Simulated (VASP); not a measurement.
# HfOs (Pm-3m) in VASP: notebook

HfOs is run at these levels: r2SCAN; tasks: single point.

Everything below comes from runs of VASP 6.6.1. Logs are shortened: lines on timing, memory, paths and dates and some standing lists are left out, and cuts for length are marked.

## 1. The cell of the first run

It takes space group Pm-3m (No. 221, cubic). Conventional cell: a = 3.142 Å, b = 3.142 Å, c = 3.142 Å, α = 90.00°, β = 90.00°, γ = 90.00°. Hf (site symmetry m-3m) has 8 Os at 2.72 Å and 6 Hf at 3.14 Å within 3.6 Å. Within 3.6 Å of Os (site symmetry m-3m) lie 8 Hf at 2.72 Å and 6 Os at 3.14 Å.

## 2. Single point, r2SCAN (strain -0.030 along x and y, -0.030 along z)

File POSCAR:

```
HfOs
1.0
    3.1418300000      0.0000000000      0.0000000000
    0.0000000000      3.1418300000      0.0000000000
    0.0000000000      0.0000000000      3.1418300000
Hf Os
1 1
Direct
    0.0000000000      0.0000000000      0.0000000000
    0.5000000000      0.5000000000      0.5000000000
```

File INCAR.step1:

```
SYSTEM = HfOs
  PREC = Accurate
  ENCUT = 520
  ISMEAR = 0
  SIGMA = 0.15
  LREAL = .False.
  LASPH = .True.
  NELM = 80
  NBANDS = 16
  GGA = PE
  ALGO = Normal
  EDIFF = 1E-4
  LWAVE = .True.
  LCHARG = .False.
```

File INCAR.step2:

```
SYSTEM = HfOs
  PREC = Accurate
  ENCUT = 520
  EDIFF = 1E-6
  ISMEAR = 0
  SIGMA = 0.15
  LREAL = .False.
  LASPH = .True.
  NELM = 80
  ALGO = Normal
  ISIF = 2
  LWAVE = .False.
  LCHARG = .False.
  METAGGA = R2SCAN
  LMIXTAU = .True.
  NBANDS = 16
  ISTART = 1
```

File KPOINTS:

```
Automatic mesh
0
Gamma
  14 14 14
  0 0 0
```

Potentials or basis: VASP PAW PBE potentials, release 64 (Hf_pv, Os).

Launch:

```bash
cat potpaw_PBE.64/Hf_pv/POTCAR potpaw_PBE.64/Os/POTCAR > POTCAR
cp INCAR.step1 INCAR
mpirun -np 1 vasp_std > vasp.out
cp INCAR.step2 INCAR
mpirun -np 1 vasp_std > vasp.out
```

OUTCAR:

```text
SYSTEM = HfOs
   PREC = Accurate
   ENCUT = 520
   EDIFF = 1E-6
   ISMEAR = 0
   LREAL = .False.
   LASPH = .True.
   NELM = 80
   ISIF = 2
   METAGGA = R2SCAN
   ISTART = 1

 ion  position               nearest neighbor table
   1  0.000  0.000  0.000-   2 2.72   2 2.72   2 2.72   2 2.72   2 2.72   2 2.72   2 2.72   2 2.72

   2  0.500  0.500  0.500-   1 2.72   1 2.72   1 2.72   1 2.72   1 2.72   1 2.72   1 2.72   1 2.72

  LATTYP: Found a simple cubic cell.
 ALAT       =     3.1418300000

  Lattice vectors:

 A1 = (   3.1418300000,   0.0000000000,   0.0000000000)
 A2 = (   0.0000000000,   3.1418300000,   0.0000000000)
 A3 = (   0.0000000000,   0.0000000000,   3.1418300000)

Analysis of symmetry for initial positions (statically):
=====================================================================
 Subroutine PRICEL returns:
 Original cell was already a primitive cell.

 Routine SETGRP: Setting up the symmetry group for a
 simple cubic supercell.

 Subroutine GETGRP returns: Found 48 space group operations
 (whereof 48 operations were pure point group operations)
 out of a pool of 48 trial point group operations.

The static configuration has the point symmetry O_h .

Analysis of symmetry for dynamics (positions and initial velocities):
=====================================================================
 Subroutine PRICEL returns:
 Original cell was already a primitive cell.

 Routine SETGRP: Setting up the symmetry group for a
 simple cubic supercell.

 Subroutine GETGRP returns: Found 48 space group operations
 (whereof 48 operations were pure point group operations)
 out of a pool of 48 trial point group operations.

The dynamic configuration has the point symmetry O_h .

 Subroutine INISYM returns: Found 48 space group operations
 (whereof 48 operations are pure point group operations),
 and found     1 'primitive' translations

----------------------------------------------------------------------------------------

                                     Primitive cell

  volume of cell :      31.0133

  direct lattice vectors                    reciprocal lattice vectors
     3.141830000  0.000000000  0.000000000     0.318285840  0.000000000  0.000000000
     0.000000000  3.141830000  0.000000000     0.000000000  0.318285840  0.000000000
     0.000000000  0.000000000  3.141830000     0.000000000  0.000000000  0.318285840

  length of vectors
     3.141830000  3.141830000  3.141830000     0.318285840  0.318285840  0.318285840

  position of ions in fractional coordinates (direct lattice)
     0.000000000  0.000000000  0.000000000
     0.500000000  0.500000000  0.500000000

  ion indices of the primitive-cell ions
   primitive index   ion index
                 1           1
                 2           2

----------------------------------------------------------------------------------------

 KPOINTS: Automatic mesh

Automatic generation of k-mesh.
 Grid dimensions read from file:
 generate k-points for:   14   14   14

 Generating k-lattice:

  Cartesian coordinates                     Fractional coordinates (reciprocal lattice)
     0.022734703  0.000000000  0.000000000     0.071428571  0.000000000  0.000000000
     0.000000000  0.022734703  0.000000000     0.000000000  0.071428571  0.000000000
     0.000000000  0.000000000  0.022734703     0.000000000  0.000000000  0.071428571

  Length of vectors
     0.022734703  0.022734703  0.022734703

  Shift w.r.t. Gamma in fractional coordinates (k-lattice)
     0.000000000  0.000000000  0.000000000

 Subroutine IBZKPT returns following result:
 ===========================================

 Found    120 irreducible k-points:

 Following reciprocal coordinates:
            Coordinates               Weight
  0.000000  0.000000  0.000000      1.000000
  0.071429  0.000000  0.000000      6.000000
  0.142857  0.000000  0.000000      6.000000
  0.214286  0.000000  0.000000      6.000000
  0.285714  0.000000  0.000000      6.000000
  0.357143  0.000000  0.000000      6.000000
[... 16 lines left out ...]
  0.285714  0.214286  0.000000     24.000000
  0.357143  0.214286  0.000000     24.000000
 [... further k-points ...]
   k-points           NKPTS =    120   k-points in BZ     NKDIM =    120   number of bands    NBANDS=     16
   number of dos      NEDOS =    301   number of ions     NIONS =      2
   total plane-waves  NPLWV =  13824
   dimension x,y,z NGX =    24 NGY =   24 NGZ =   24
   dimension x,y,z NGXF=    48 NGYF=   48 NGZF=   48
   ions per type =               1   1
   NGX,Y,Z   is equivalent  to a cutoff of  12.70, 12.70, 12.70 a.u.
   NGXF,Y,Z  is equivalent  to a cutoff of  25.40, 25.40, 25.40 a.u.
 SYSTEM =  HfOs
   PREC   = accura    normal or accurate (medium, high low for compatibility)
   ISTART =      1    job   : 0-new  1-cont  2-samecut
   ICHARG =      0    charge: 1-file 2-atom 10-const
   ISPIN  =      1    spin polarized calculation?
   LNONCOLLINEAR =      F non collinear calculations
   LSORBIT =      F    spin-orbit coupling
   LASPH  =      T    aspherical Exc in radial PAW
   ENCUT  =  520.0 eV  38.22 Ry    6.18 a.u.   5.84  5.84  5.84*2*pi/ulx,y,z
   NELM   =     80;   NELMIN=  2; NELMDL=  0     # of ELM steps
   EDIFF  = 0.1E-05   stopping-criterion for ELM
   LREAL  =      F    real-space projection
   EDIFFG = 0.1E-04   stopping-criterion for IOM
   NSW    =      0    number of steps for IOM
   IBRION =     -1    ionic relax: 0-MD 1-quasi-New 2-CG
   NFREE  =      0    steps in history (QN), initial steepest desc. (CG)
   ISIF   =      2    stress and relaxation
   ISYM   =      2    0-nonsym 1-usesym 2-fastsym
   POTIM  = 0.5000    time-step for ionic-motion
   TEBEG  =    0.0;   TEEND  =   0.0 temperature during run
   PSTRESS=    0.0 pullay stress
   NELECT =      18.0000    total number of electrons
   NUPDOWN=      -1.0000    fix difference up-down
   EMIN   =  10.00;   EMAX   =-10.00  energy-range for DOS
   EFERMI =   0.00;   METHOD = LEGACY
   ISMEAR =     0;   SIGMA  =   0.15  broadening in eV -4-tet -1-fermi 0-gaus
   EFERMI_NEDOS =   21; number of points for ismear=-14 and -15
   IALGO  =     38    algorithm
   IMIX   =      4    mixing-type and parameters
     AMIX     =   0.40;   BMIX     =  1.00
     AMIX_MAG =   1.60;   BMIX_MAG =  1.00
  volume/ion in A,a.u.               =      15.51       104.64
  Fermi-wavevector in a.u.,A,eV,Ry     =   1.365577  2.580567 25.372166  1.864802
  Thomas-Fermi vector in A             =   2.491794
   LORBIT       =      0    0 simple, 1 ext, 2 COOP (PROOUT), +10 PAW based schemes
   METAGGA = R2SCAN    functional components
   LHFCALC =     F    Hartree Fock is set to
   AEXX    =    0.0000 exact exchange contribution
   IVDW    =     0    specifies the selected vdW correction
   LEPSILON=     F    determine dielectric tensor
   LRPA    =     F    only Hartree local field effects (RPA)
 non-spin polarized calculation
 Gauss-broadening in eV      SIGMA  =   0.15
  energy-cutoff  :      520.00
  volume of cell :       31.01
 maximum number of plane-waves:       861
 NGX is ok and might be reduce to    24
   NGX = 11   NGY = 11   NGZ = 11

 number of electron      17.9999998 magnetization

 Free energy of the ion-electron system (eV)
  ---------------------------------------------------
  ext. energy  EPLUGINS =         0.00000000
  ---------------------------------------------------
  free energy    TOTEN  =       -99.59859398 eV

  energy without entropy =      -99.59610931  energy(sigma->0) =      -99.59735164

 E-fermi :   7.9381     XC(G=0): -14.3898

 val. band max:        7.8129077901   @ k =   0.5000   0.3571   0.0714
 cond. band min:       7.9535623977   @ k =   0.5000   0.3571   0.0000
 fundamental gap:      0.1406546076
 Fermi energy:         7.9380586744

 k-point     1 :       0.0000    0.0000    0.0000
  band No.  band energies     occupation
      1     -23.3205      2.00000
      2     -23.3205      2.00000
      3     -23.3205      2.00000
      4      -1.9925      2.00000
      5       1.7247      2.00000
      6       1.7247      2.00000
[... 8 lines left out ...]
     15      17.1087      0.00000
     16      17.1087      0.00000

 k-point     2 :       0.0714    0.0000    0.0000
  band No.  band energies     occupation
      1     -23.3507      2.00000
      2     -23.3197      2.00000
      3     -23.3197      2.00000
      4      -1.8552      2.00000
      5       1.7875      2.00000
      6       1.8322      2.00000
[... 8 lines left out ...]
     15      16.6875      0.00000
     16      18.0346      0.00000

 k-point     3 :       0.1429    0.0000    0.0000
  band No.  band energies     occupation
      1     -23.4345      2.00000
      2     -23.3174      2.00000
      3     -23.3174      2.00000
      4      -1.4537      2.00000
      5       1.9736      2.00000
      6       2.1353      2.00000
[... 8 lines left out ...]
     15      15.7114      0.00000
     16      19.6719      0.00000

 k-point     4 :       0.2143    0.0000    0.0000
  band No.  band energies     occupation
      1     -23.5533      2.00000
      2     -23.3140      2.00000
      3     -23.3140      2.00000
      4      -0.8184      2.00000
      5       2.2751      2.00000
      6       2.5722      2.00000
[... 8 lines left out ...]
     15      14.7221      0.00000
     16      20.3297      0.00000
[... 324 lines left out ...]
 k-point    22 :       0.2143    0.2143    0.0000
  band No.  band energies     occupation
      1     -23.5557      2.00000
      2     -23.4995      2.00000
      3     -23.3003      2.00000
      4       0.0787      2.00000
      5       2.6678      2.00000
      6       3.3944      2.00000
[... 8 lines left out ...]
     15      16.6179      0.00000
     16      19.5393      0.00000

 k-point    23 :       0.2857    0.2143    0.0000
  band No.  band energies     occupation
      1     -23.6519      2.00000
      2     -23.5073      2.00000
      3     -23.2925      2.00000
      4       0.6489      2.00000
      5       2.7984      2.00000
      6       3.9266      2.00000
[... 8 lines left out ...]
     15      16.0040      0.00000
     16      20.2735      0.00000

 k-point    24 :       0.3571    0.2143    0.0000
  band No.  band energies     occupation
      1     -23.7532      2.00000
      2     -23.4978      2.00000
      3     -23.2854      2.00000
      4       1.2358      2.00000
      5       2.8246      2.00000
      6       4.3168      2.00000
[... 8 lines left out ...]
     15      15.4208      0.00000
     16      20.3296      0.00000

 [... further k-points ...]

------------------------ aborting loop because EDIFF is reached ----------------------------------------

  FORCE on cell =-STRESS in cart. coord.  units (eV):
  Direction    XX          YY          ZZ          XY          YZ          ZX
  --------------------------------------------------------------------------------------
  -------------------------------------------------------------------------------------
  Total        5.2269562      5.2269562      5.2269562      0.0000000      0.0000000      0.0000000
  in kB      270.0296140    270.0296140    270.0296140      0.0000000      0.0000000      0.0000000
  external PRESSURE =     270.0296140 kB  Pullay stress =       0.0000000 kB

 VOLUME and BASIS-vectors are now :
 -----------------------------------------------------------------------------
  energy-cutoff  :      520.00
  volume of cell :       31.01
      direct lattice vectors                 reciprocal lattice vectors
     3.141830000  0.000000000  0.000000000     0.318285840  0.000000000  0.000000000
     0.000000000  3.141830000  0.000000000     0.000000000  0.318285840  0.000000000
     0.000000000  0.000000000  3.141830000     0.000000000  0.000000000  0.318285840

 POSITION                                       TOTAL-FORCE (eV/Angst)
 -----------------------------------------------------------------------------------
      0.00000      0.00000      0.00000         0.000000      0.000000      0.000000
      1.57092      1.57092      1.57092         0.000000      0.000000      0.000000
 -----------------------------------------------------------------------------------
    total drift:                                0.000000      0.000000     -0.000000

  FREE ENERGIE OF THE ION-ELECTRON SYSTEM (eV)
  ---------------------------------------------------
  free  energy   TOTEN  =       -99.5985939778 eV

  energy  without entropy=      -99.5961093055  energy(sigma->0) =      -99.59735164
```

Run time: 66 s. Hardware: 1 thread of Intel Xeon 6975P-C (Granite Rapids), shared host; peak memory 0.19 GiB.

What came out:

```
Free energy            : -99.5986 eV
Pressure               : 27.0 GPa
Band gap on the k mesh : zero (bands 9 and 10 overlap by 1.95 eV)
```

Caveat: the cell differs from its parent crystal (strain -0.030 along x and y, -0.030 along z); the PAW data sets were made with another functional, which shifts forces and pressure a little; spin-orbit coupling is left out, which moves the levels of the heavy elements.

## 3. Single point, r2SCAN (strain +0.030 along x and y, +0.030 along z)

File POSCAR:

```
HfOs
1.0
    3.3361700000      0.0000000000      0.0000000000
    0.0000000000      3.3361700000      0.0000000000
    0.0000000000      0.0000000000      3.3361700000
Hf Os
1 1
Direct
    0.0000000000      0.0000000000      0.0000000000
    0.5000000000      0.5000000000      0.5000000000
```

File INCAR.step1:

```
ALGO = Normal
EDIFF = 1E-4
ENCUT = 520
GGA = PE
ISMEAR = 0
LASPH = T
LCHARG = F
LREAL = F
LWAVE = T
NBANDS = 16
NELM = 100
PREC = Accurate
SIGMA = 0.15
```

File INCAR.step2:

```
ALGO = Normal
EDIFF = 1E-6
ENCUT = 520
ISIF = 2
ISMEAR = 0
ISTART = 1
LASPH = T
LCHARG = F
LMIXTAU = T
LREAL = F
LWAVE = F
METAGGA = R2SCAN
NBANDS = 16
NELM = 100
PREC = Accurate
SIGMA = 0.15
```

File KPOINTS:

```
k-points
0
Gamma
  14 14 14
```

Potentials or basis: VASP PAW PBE potentials, release 64 (Hf_pv, Os).

Launch:

```bash
cat potpaw_PBE.64/Hf_pv/POTCAR potpaw_PBE.64/Os/POTCAR > POTCAR
cp INCAR.step1 INCAR
mpirun -np 1 vasp_std > vasp.out
cp INCAR.step2 INCAR
mpirun -np 1 vasp_std > vasp.out
```

Wall time 2.7 min (1 thread of Intel Xeon 6975P-C (Granite Rapids), shared host); peak memory 0.22 GiB.

Results (log left out):

| Quantity | Value |
| --- | --- |
| Free energy | -99.6433 eV |
| Pressure | -17.9 GPa |
| Band gap on the k mesh | zero (bands 9 and 10 overlap by 0.98 eV) |

Levels at points of the mesh, in eV from the Fermi level:
```
           k point  band 6  band 7  band 8  band 9  band 10  band 11  band 12  band 13
(0.00, 0.00, 0.00)   -4.83   -1.56   -1.56   -1.56     2.60     2.60     5.70     5.70
(0.50, 0.00, 0.00)   -3.18   -1.84   -1.84   -0.78    -0.54     1.01     1.46     1.46
(0.50, 0.50, 0.00)   -3.17   -3.17    0.44    0.44     0.61     0.72     3.21     5.88
(0.50, 0.50, 0.50)   -3.29   -1.92   -1.92   -1.92     0.70     0.70     3.91     6.07
```

Caveat: the cell differs from its parent crystal (strain +0.030 along x and y, +0.030 along z); the PAW data sets were made with another functional, which shifts forces and pressure a little; spin-orbit coupling is left out, which moves the levels of the heavy elements.
